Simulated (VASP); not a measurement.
# FeSi15C16 (a cell with a defect) in VASP: settings compared

The runs below take FeSi15C16 (a cell with a defect) through single point, with r2SCAN, PBE.

Everything below comes from runs of VASP 6.6.1. Logs are shortened: lines on timing, memory, paths and dates and some standing lists are left out, and cuts for length are marked.

### 1 The cell of the first run

The cell holds a defect, 32 atoms: a = 7.586 Å, b = 7.586 Å, c = 7.586 Å, α = 109.47°, β = 109.47°, γ = 109.47°.

### 2 Single point, r2SCAN

File POSCAR:

```
FeSi15C16
1.0
   -4.3797049987      4.3797049987     -4.3797049987
    4.3797049987      4.3797049987      4.3797049987
    4.3797049987     -4.3797049987     -4.3797049987
Si Fe C
15 1 16
Direct
    0.0012093238      0.0026250245      0.7502680290
   -0.0018036119      0.2510536582      0.4988174424
   -0.0019646339      0.4994757171      0.2502117106
    0.0011663872      0.7511505355      0.0018009732
    0.2497943803     -0.0003402016      0.4988639740
    0.2497020476      0.4996920714     -0.0012279790
    0.2495563768      0.7509958012      0.7500945184
    0.4982627191     -0.0004935286      0.2503023042
    0.4981735767      0.2510437972     -0.0013856551
    0.5012216745      0.5027249161      0.7503383939
    0.5013696480      0.7513256650      0.5020316184
    0.7494115211      0.0024006756      0.0015819841
    0.7498195221      0.2512762621      0.7503598439
    0.7496787903      0.5026703185      0.5017006735
    0.7497427957      0.7511007886      0.2502997147
    0.2498090725      0.2511513329      0.2503435031
   -0.0016411594     -0.0000361328     -0.0009106407
   -0.0003450294      0.2512124547      0.7498005605
   -0.0008563895      0.5011132363      0.5003477520
   -0.0002917843      0.7504669363      0.2502637687
    0.2496134067      0.0009156234      0.7496895957
    0.2497089891      0.2511487205      0.5015198331
    0.2498871131      0.5024112608      0.2504619660
    0.2496797702      0.7505957114      0.0001462189
    0.4999407116      0.0007496216      0.5005413479
    0.5007872193      0.2509704380      0.2501226320
    0.4998734428      0.5012376095     -0.0001420019
    0.4999822675      0.7515814097      0.7507790319
    0.7490958700      0.0008484854      0.2502086652
    0.7490256426      0.2510292193      0.0000107399
    0.7503291562      0.5016952995      0.7508854522
    0.7503427374      0.7518000941      0.5007117644
```

File INCAR.step1:

```
PREC     = Accurate       # precision mode
ENCUT    = 580            # plane-wave cutoff, eV
ISMEAR   = -1             # smearing method
SIGMA    = 0.01           # smearing width, eV
LREAL    = Auto         
LASPH    = True           # aspherical terms in the spheres
NELM     = 120            # most SCF steps
NBANDS   = 88             # bands
GGA      = PE             # functional
ALGO     = Normal         # electronic algorithm
EDIFF    = 1E-5           # SCF threshold, eV
LWAVE    = True           # write WAVECAR
LCHARG   = False          # write CHGCAR
GGA_COMPAT= False
```

File INCAR.step2:

```
PREC     = Accurate       # precision mode
ENCUT    = 580            # plane-wave cutoff, eV
EDIFF    = 1E-6           # SCF threshold, eV
ISMEAR   = -1             # smearing method
SIGMA    = 0.01           # smearing width, eV
LREAL    = Auto         
LASPH    = True           # aspherical terms in the spheres
NELM     = 120            # most SCF steps
ALGO     = Normal         # electronic algorithm
ISIF     = 2              # what is computed and relaxed
LWAVE    = False          # write WAVECAR
LCHARG   = True           # write CHGCAR
METAGGA  = R2SCAN         # meta-GGA
LMIXTAU  = True         
LELF     = True           # ELF
LVHAR    = True         
NBANDS   = 88             # bands
ISTART   = 1            
GGA_COMPAT= False
```

File KPOINTS:

```
Automatic mesh
0
Gamma
  1 1 1
  0.25 0.25 0.25
```

Potentials or basis: VASP PAW PBE potentials, release 64 (Si, Fe, C).

On the command line:

```console
cat potpaw_PBE.64/Si/POTCAR potpaw_PBE.64/Fe/POTCAR potpaw_PBE.64/C/POTCAR > POTCAR
cp INCAR.step1 INCAR
mpirun -np 1 vasp_std > vasp.out
cp INCAR.step2 INCAR
mpirun -np 1 vasp_std > vasp.out
```

OUTCAR:

```text
PREC = Accurate
   ENCUT = 580
   EDIFF = 1E-6
   ISMEAR = -1
   LREAL = Auto
   LASPH = True
   NELM = 120
   ISIF = 2
   METAGGA = R2SCAN
   ISTART = 1

 ion  position               nearest neighbor table
   1  0.001  0.003  0.750-  21 1.89  18 1.89  32 1.90  17 1.90   9 3.08   6 3.08  11 3.10   2 3.10
                            14 3.10  15 3.10   7 3.10   5 3.10  13 3.10  16 3.10   4 3.12  12 3.12
   2  0.998  0.251  0.499-  19 1.89  29 1.89  18 1.90  22 1.90   3 3.08  12 3.08   1 3.10  13 3.10
                             8 3.10   7 3.10  15 3.10   6 3.10  16 3.10  14 3.10   5 3.12  10 3.12
   3  0.998  0.499  0.250-  30 1.89  19 1.89  20 1.90  23 1.90   2 3.08  12 3.08  14 3.10  13 3.10
                             9 3.10   7 3.10  15 3.10   4 3.10  16 3.10   5 3.10   6 3.12  11 3.12
   4  0.001  0.751  0.002-  20 1.89  24 1.89  31 1.90  17 1.90   5 3.08   8 3.08  13 3.10  15 3.10
                            10 3.10   6 3.10  16 3.10   3 3.10   7 3.10  14 3.10  12 3.12   1 3.12
   5  0.250  1.000  0.499-  25 1.89  20 1.89  21 1.90  22 1.90   8 3.08   4 3.08   9 3.10   7 3.10
                            11 3.10   1 3.10  16 3.10  13 3.10  15 3.10   3 3.10   2 3.12  10 3.12
   6  0.250  0.500  0.999-  18 1.89  27 1.89  24 1.90  23 1.90   1 3.08   9 3.08   8 3.10  13 3.10
                            10 3.10   2 3.10   7 3.10   4 3.10  15 3.10  16 3.10   3 3.12  11 3.12
   7  0.250  0.751  0.750-  28 1.90  19 1.90  21 1.90  24 1.90  12 3.10  11 3.10  14 3.10   3 3.10
                             5 3.10  10 3.10   2 3.10   1 3.10   6 3.10   9 3.10   4 3.10   8 3.10
   8  0.498  1.000  0.250-  24 1.89  25 1.89  29 1.90  26 1.90   5 3.08   4 3.08   6 3.10  12 3.10
                            15 3.10  11 3.10   2 3.10  13 3.10  16 3.10   7 3.10  14 3.12   9 3.12
   9  0.498  0.251  0.999-  21 1.89  27 1.89  30 1.90  26 1.90   1 3.08   6 3.08   5 3.10   3 3.10
[... 17 lines left out ...]
  19  0.999  0.501  0.500-   3 1.89   2 1.89   7 1.90  14 1.90
  20  1.000  0.750  0.250-   4 1.89   5 1.89  15 1.90   3 1.90
  21  0.250  0.001  0.750-   1 1.89   9 1.89   7 1.90   5 1.90
  22  0.250  0.251  0.502-   2 1.90   5 1.90  10 1.90  16 1.91
[... 8 lines left out ...]
  31  0.750  0.502  0.751-  10 1.89  14 1.89  13 1.90   4 1.90
  32  0.750  0.752  0.501-  14 1.89  11 1.89  15 1.90   1 1.90

  LATTYP: Found a body centered cubic cell.
 ALAT       =     8.7594099974

  Lattice vectors:

 A1 = (  -4.3797049987,   4.3797049987,  -4.3797049987)
 A2 = (   4.3797049987,   4.3797049987,   4.3797049987)
 A3 = (   4.3797049987,  -4.3797049987,  -4.3797049987)

Analysis of symmetry for initial positions (statically):
=====================================================================
 Subroutine PRICEL returns:
 Original cell was already a primitive cell.

[... 165 lines left out ...]
   POTIM  = 0.5000    time-step for ionic-motion
   TEBEG  =    0.0;   TEEND  =   0.0 temperature during run
   PSTRESS=    0.0 pullay stress
   NELECT =     132.0000    total number of electrons
   NUPDOWN=      -1.0000    fix difference up-down
   EMIN   =  10.00;   EMAX   =-10.00  energy-range for DOS
   EFERMI =   0.00;   METHOD = LEGACY
   ISMEAR =    -1;   SIGMA  =   0.01  broadening in eV -4-tet -1-fermi 0-gaus
   EFERMI_NEDOS =   21; number of points for ismear=-14 and -15
   IALGO  =     38    algorithm
   IMIX   =      4    mixing-type and parameters
     AMIX     =   0.40;   BMIX     =  1.00
     AMIX_MAG =   1.60;   BMIX_MAG =  1.00
  volume/ion in A,a.u.               =      10.50        70.87
  Fermi-wavevector in a.u.,A,eV,Ry     =   1.198951  2.265688 19.558137  1.437483
  Thomas-Fermi vector in A             =   2.334826
   LORBIT       =      0    0 simple, 1 ext, 2 COOP (PROOUT), +10 PAW based schemes
   METAGGA = R2SCAN    functional components
   LHFCALC =     F    Hartree Fock is set to
   AEXX    =    0.0000 exact exchange contribution
   IVDW    =     0    specifies the selected vdW correction
   LEPSILON=     F    determine dielectric tensor
   LRPA    =     F    only Hartree local field effects (RPA)
 non-spin polarized calculation
  energy-cutoff  :      580.00
  volume of cell :      336.04
 maximum number of plane-waves:     10684
 NGX is ok and might be reduce to    60
   NGX = 29   NGY = 29   NGZ = 29

 number of electron     131.9999992 magnetization

 Free energy of the ion-electron system (eV)
  ---------------------------------------------------
  ext. energy  EPLUGINS =         0.00000000
  ---------------------------------------------------
  free energy    TOTEN  =      -309.95478370 eV

  energy without entropy =     -309.95478370  energy(sigma->0) =     -309.95478370

 E-fermi :   8.3556     XC(G=0): -11.9058

 val. band max:        8.0788923792   @ k =   0.2500   0.2500   0.2500
 cond. band min:       9.8804580250   @ k =   0.2500   0.2500   0.2500
 fundamental gap:      1.8015656458
 Fermi energy:         8.3556316022

 k-point     1 :       0.2500    0.2500    0.2500
  band No.  band energies     occupation
      1      -7.2490      2.00000
      2      -7.2470      2.00000
      3      -7.2459      2.00000
      4      -6.8323      2.00000
      5      -4.5221      2.00000
      6      -4.5189      2.00000
[... 70 lines left out ...]
     77      12.1215      0.00000
     78      12.2126      0.00000
 [bands above 78 left out]

------------------------ aborting loop because EDIFF is reached ----------------------------------------

  FORCE on cell =-STRESS in cart. coord.  units (eV):
  Direction    XX          YY          ZZ          XY          YZ          ZX
  --------------------------------------------------------------------------------------
  -------------------------------------------------------------------------------------
  Total       -6.5845625     -6.5547460     -6.5729282     -0.0059863     -0.0001633     -0.0151058
  in kB      -31.3937313    -31.2515732    -31.3382615     -0.0285415     -0.0007787     -0.0720210
  external PRESSURE =     -31.3278553 kB  Pullay stress =       0.0000000 kB

 VOLUME and BASIS-vectors are now :
 -----------------------------------------------------------------------------
  energy-cutoff  :      580.00
  volume of cell :      336.04
      direct lattice vectors                 reciprocal lattice vectors
    -4.379704999  4.379704999 -4.379704999     0.000000000  0.114162940 -0.114162940
     4.379704999  4.379704999  4.379704999     0.114162940  0.114162940  0.000000000
     4.379704999 -4.379704999 -4.379704999     0.114162940  0.000000000 -0.114162940

 POSITION                                       TOTAL-FORCE (eV/Angst)
 -----------------------------------------------------------------------------------
      3.29215     -3.26916     -3.27975         0.030280     -0.028123     -0.020662
     -1.08759      3.28667     -5.45694        -0.020853      0.020303     -0.013621
     -1.08769      5.46280     -3.27940        -0.027139      0.042725     -0.033963
      3.29260      3.28704      3.27682         0.014433      0.029297      0.024867
      5.46907      3.28736      1.09931         0.023027      0.011526      0.023790
      5.46921     -1.09220     -3.27944         0.032173     -0.021672     -0.038302
[... 24 lines left out ...]
      2.19971      2.19484     -4.37760        -0.002861     -0.004427      0.001124
      2.19935      4.38597     -2.18659         0.004977     -0.006457     -0.008112
 -----------------------------------------------------------------------------------
    total drift:                               -0.035312     -0.007798     -0.020054

  FREE ENERGIE OF THE ION-ELECTRON SYSTEM (eV)
  ---------------------------------------------------
  free  energy   TOTEN  =      -309.9547837029 eV

  energy  without entropy=     -309.9547837029  energy(sigma->0) =     -309.95478370
```

It took 5.6 min on 1 thread of Intel Xeon (Emerald Rapids), shared host; peak memory 0.56 GiB.

Results:

```
Free energy            : -309.9548 eV
Pressure               : -3.1 GPa
Largest force          : 0.177 eV/Å
Band gap on the k mesh : 1.80 eV
```

Forces in eV/Å, atoms in the order of the input:
```
Si   0.030 -0.028 -0.021
Si  -0.021  0.020 -0.014
Si  -0.027  0.043 -0.034
Si   0.014  0.029  0.025
Si   0.023  0.012  0.024
Si   0.032 -0.022 -0.038
Si   0.015 -0.008 -0.012
Si   0.027  0.027  0.032
Si   0.032 -0.028 -0.027
Si  -0.032 -0.035  0.011
Si  -0.044 -0.022  0.044
Si  -0.008  0.037 -0.033
Si  -0.008 -0.004  0.007
Si  -0.022 -0.031  0.015
Si  -0.014  0.005 -0.002
Fe  -0.004 -0.003  0.014
C   -0.105 -0.090  0.087
C   -0.009 -0.004  0.010
C    0.006  0.002  0.006
C    0.019 -0.016  0.008
C   -0.014  0.012  0.003
C    0.091 -0.094 -0.102
C    0.095  0.089  0.113
C   -0.016 -0.002 -0.002
C   -0.001  0.004 -0.002
C   -0.090  0.106 -0.110
C    0.000  0.007  0.009
C    0.012  0.010 -0.004
C    0.011  0.001  0.001
C    0.005 -0.005 -0.003
C   -0.003 -0.004  0.001
C    0.005 -0.006 -0.008
```

Caveat: the k points lie up to 1.01 Å⁻¹ apart, too coarse for converged energies, forces and pressures; the PAW data sets were made with another functional, which shifts forces and pressure a little.

### 3 Single point, PBE

File INCAR:

```
PREC = Accurate
ENCUT = 520
EDIFF = 1E-6
ISMEAR = 0
SIGMA = 0.01
LREAL = Auto
LASPH = T
NELM = 120
ALGO = Normal
ISIF = 2
LWAVE = F
LCHARG = F
GGA = PE
NBANDS = 88
GGA_COMPAT = F
```

KPOINTS is that of step 2.

POSCAR is that of step 2.

Potentials or basis: VASP PAW PBE potentials, release 64 (Si, Fe, C).

On the command line:

```console
cat potpaw_PBE.64/Si/POTCAR potpaw_PBE.64/Fe/POTCAR potpaw_PBE.64/C/POTCAR > POTCAR
mpirun -np 1 vasp_std > vasp.out
```

It took 2.3 min on 1 thread of Intel Xeon 8481C, shared host; peak memory 0.41 GiB.

The run converged. Its results:

```
Free energy            : -239.3833 eV
Pressure               : 0.6 GPa
Largest force          : 0.080 eV/Å
Band gap on the k mesh : 1.35 eV
```

Forces in eV/Å, atoms in the order of the input:
```
Si   0.013 -0.010 -0.012
Si  -0.015  0.006  0.001
Si  -0.021  0.019 -0.026
Si   0.002  0.017 -0.004
Si  -0.010  0.002  0.013
Si   0.000 -0.009 -0.025
Si   0.014 -0.008 -0.011
Si   0.012  0.002  0.016
Si   0.015 -0.018 -0.012
Si  -0.026 -0.017 -0.004
Si  -0.034 -0.011  0.015
Si   0.003  0.023 -0.026
Si  -0.010 -0.004  0.006
Si  -0.010 -0.022  0.000
Si  -0.015  0.006 -0.003
Fe  -0.001 -0.009  0.012
C   -0.043 -0.033  0.039
C   -0.003  0.001  0.016
C    0.011  0.000  0.010
C    0.023 -0.016  0.009
C   -0.008  0.015  0.010
C    0.036 -0.035 -0.043
C    0.025  0.026  0.047
C   -0.009 -0.001  0.002
C    0.006  0.005  0.000
C   -0.030  0.055 -0.050
C    0.005  0.011  0.015
C    0.022  0.011 -0.002
C    0.019  0.000  0.008
C    0.010 -0.005  0.001
C    0.008  0.001  0.003
C    0.012 -0.002 -0.006
```

Levels at points of the mesh, in eV from the valence-band top:
```
           k point  band 64  band 65  band 66  band 67  band 68  band 69
(0.25, 0.25, 0.25)    -1.27     0.00     0.00     1.35     1.35     1.35
```

Caveat: the k points lie up to 1.01 Å⁻¹ apart, too coarse for converged energies, forces and pressures. Spin polarisation is off, so any magnetic state and its effect on volume and gap are missing.

### 4 Single point, PBE, collinear spin, ferromagnetic start

File INCAR:

```
PREC = Accurate
ENCUT = 520
EDIFF = 1E-6
ISMEAR = -1
SIGMA = 0.01
LREAL = Auto
LASPH = True
NELM = 200
ALGO = Normal
ISIF = 2
LWAVE = False
LCHARG = True
ISPIN = 2
MAGMOM = 0.01 0.01 0.01 0.01 0.01 0.01 0 0.01 0.01 0.01 0.01 0.01 0 0.01 0.01 1.51 0.04 0 0 0.02 0 0.04 0.04 0 0 0.04 0.02 0 0.02 0 0 0.02
LORBIT = 11
NUPDOWN = 3.0
LMAXMIX = 4
GGA = PE
LELF = True
LVHAR = True
NELECT = 133.0
NBANDS = 92
GGA_COMPAT = False
```

File KPOINTS:

```
regular mesh
0
Gamma
  1 1 1
```

File POSCAR:

```
FeSi15C16
1.0
   -4.3797049987      4.3797049987     -4.3797049987
    4.3797049987      4.3797049987      4.3797049987
    4.3797049987     -4.3797049987     -4.3797049987
Si Fe C
15 1 16
Direct
   -0.0022100189     -0.0021144713      0.7479663258
    0.0014865821      0.2512691067      0.4997243904
   -0.0009429349      0.5008221335      0.2496387725
    0.0010938660      0.7514988621     -0.0004407242
    0.2511744576      0.0015859767      0.4997289811
    0.2473474400      0.4975270280     -0.0000480888
    0.2492603874      0.7493584130      0.7496431270
    0.5007315220     -0.0008439062      0.2496391216
    0.4974317777      0.2474424422     -0.0000479304
    0.4994582133      0.4995526945      0.7513124683
    0.4970383418      0.7472158818      0.4993326475
    0.7514029917      0.0011941946     -0.0004376877
    0.7492632153      0.2493579661      0.7496441350
    0.7471217871      0.4971320557      0.4993313991
    0.7492624811      0.7493603786      0.2496433726
    0.2492737237      0.2493575248      0.2496440286
   -0.0105288757     -0.0104273340     -0.0144992045
   -0.0023489937      0.2485043402      0.7486320704
   -0.0001391472      0.5009627102      0.5003977687
   -0.0012909994      0.7515704742      0.2496435790
    0.2484096293     -0.0022494029      0.7486355610
    0.2536050798      0.2537072475      0.5137898658
    0.2449066405      0.5091462797      0.2496370663
    0.2501111094      0.7492023356     -0.0011132965
    0.5008637181     -0.0000445215      0.5003959306
    0.5090664631      0.2450089714      0.2496355233
    0.4998167082      0.4999113926      0.0024104300
    0.4986628965      0.7495122683      0.7506506680
    0.7514744153     -0.0011944603      0.2496438234
    0.7491047901      0.2502088377     -0.0011167500
    0.7494162035      0.4987594854      0.7506489797
    0.7470490081      0.7471455508      0.4968788937
```

On the command line:

```console
cat potpaw_PBE.64/Si/POTCAR potpaw_PBE.64/Fe/POTCAR potpaw_PBE.64/C/POTCAR > POTCAR
mpirun -np 1 vasp_gam > vasp.out
```

Run time: 10 min. Hardware: 1 thread of Intel Xeon (Emerald Rapids), shared host; peak memory 0.58 GiB.

Results (log left out):

| Item | Value |
| --- | --- |
| Free energy | -228.6999 eV |
| Largest force | 0.803 eV/Å |
| Net moment | 3.00 μB per cell |
| Site moments | Si +0.01, +0.02 (each value once); Fe +1.55; C +0.03, +0.00, +0.02 (each value once) μB |
| Valence electrons inside the program's atomic spheres | Si 1.68, 1.69, 1.70 (each value once); Fe 7.37; C 2.52, 2.54 (each value once) |

Forces on the atoms (eV/Å):
```
Si  -0.127  0.350  0.128
Si   0.143 -0.253  0.361
Si   0.131 -0.348  0.129
Si  -0.140 -0.253 -0.360
Si  -0.361 -0.254 -0.141
Si  -0.361  0.257  0.141
Si  -0.002 -0.002  0.001
Si  -0.129 -0.348 -0.132
Si  -0.141  0.257  0.362
Si   0.131  0.351 -0.131
Si   0.142  0.255 -0.362
Si   0.360 -0.254  0.141
Si  -0.001 -0.002  0.002
Si   0.362  0.256 -0.142
Si  -0.001 -0.002  0.001
Fe   0.001 -0.001  0.000
C    0.400  0.563 -0.402
C   -0.211 -0.112 -0.211
C   -0.205  0.112  0.213
C   -0.113  0.318 -0.113
C    0.212 -0.113  0.209
C   -0.402  0.564  0.402
C   -0.402 -0.565 -0.402
C    0.200  0.111 -0.208
C   -0.212  0.112  0.206
C    0.402 -0.567  0.401
C   -0.110 -0.311  0.109
C   -0.209 -0.118 -0.207
C    0.110  0.317  0.110
C    0.209  0.110 -0.199
C    0.208 -0.121  0.209
C    0.115 -0.311 -0.115
```

Caveat: the k points lie up to 1.01 Å⁻¹ apart, too coarse for converged energies, forces and pressures; the cell carries a net charge on a neutralising background, which shifts energy and pressure; the cell is charged against a uniform background, so pressure and absolute levels hang on convention; the moment is held away from its start; the total moment is fixed, so each spin has its own Fermi level and the state may be an excited one.
